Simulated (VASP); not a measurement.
Wanted: the native input for a VASP 6.6.1 run.

| Item | Value |
| --- | --- |
| Task | single point |
| Functional | PBEsol |
| Potentials or basis | VASP PAW PBE potentials, release 64 (Be, Co) |
| Cutoff | 520 eV |
| k mesh | 9 × 9 × 9 |
| Occupations | methfessel-paxton, width 0.1 eV |
| Spin | collinear spin, twin_end start |
| Starting moments | [0.23, 2.65] μB |
| Fixed moment | 3 μB |
| Dipole correction | no |
| Further INCAR settings | ALGO = Normal; EDIFF = 1e-06; NBANDS = 16 |

The structure of BeCo lies in POSCAR:

```
BeCo
1.0
    2.6060000000      0.0000000000      0.0000000000
    0.0000000000      2.6060000000      0.0000000000
    0.0000000000      0.0000000000      2.6060000000
Be Co
1 1
Direct
    0.0000000000      0.0000000000      0.0000000000
    0.5000000000      0.5000000000      0.5000000000
```

These files were run (other wordings do the same):

INCAR

```
PREC = Accurate ; ENCUT = 520
EDIFF = 1E-6 ; ISMEAR = 1
SIGMA = 0.1 ; LREAL = False
LASPH = True ; NELM = 150
ALGO = Normal ; ISIF = 2
LWAVE = False ; LCHARG = False
ISPIN = 2 ; MAGMOM = 0.23 2.65
LORBIT = 11 ; NUPDOWN = 3.0
LMAXMIX = 4 ; GGA = PS
NBANDS = 16
```

KPOINTS

```
regular mesh
0
Gamma
  9 9 9
```

Potentials or basis: VASP PAW PBE potentials, release 64 (Be, Co).

Run with:

```console
$ cat potpaw_PBE.64/Be/POTCAR potpaw_PBE.64/Co/POTCAR > POTCAR
$ mpirun -np 1 vasp_std > vasp.out
```

It gave:

```
Pressure                                              : 25.1 GPa
Net moment                                            : 3.00 μB per cell
Site moments                                          : Be +0.21; Co +2.57 μB
Valence electrons inside the program's atomic spheres : Be 1.26; Co 8.31
```

Caveat: the PAW data sets were made with another functional, which shifts forces and pressure a little; the total moment is fixed, so each spin has its own Fermi level.

It took 8.5 s on 1 thread of Intel(R) Xeon(R) 6975P-C (Granite Rapids) (shared host), peak memory 0.14 GiB.
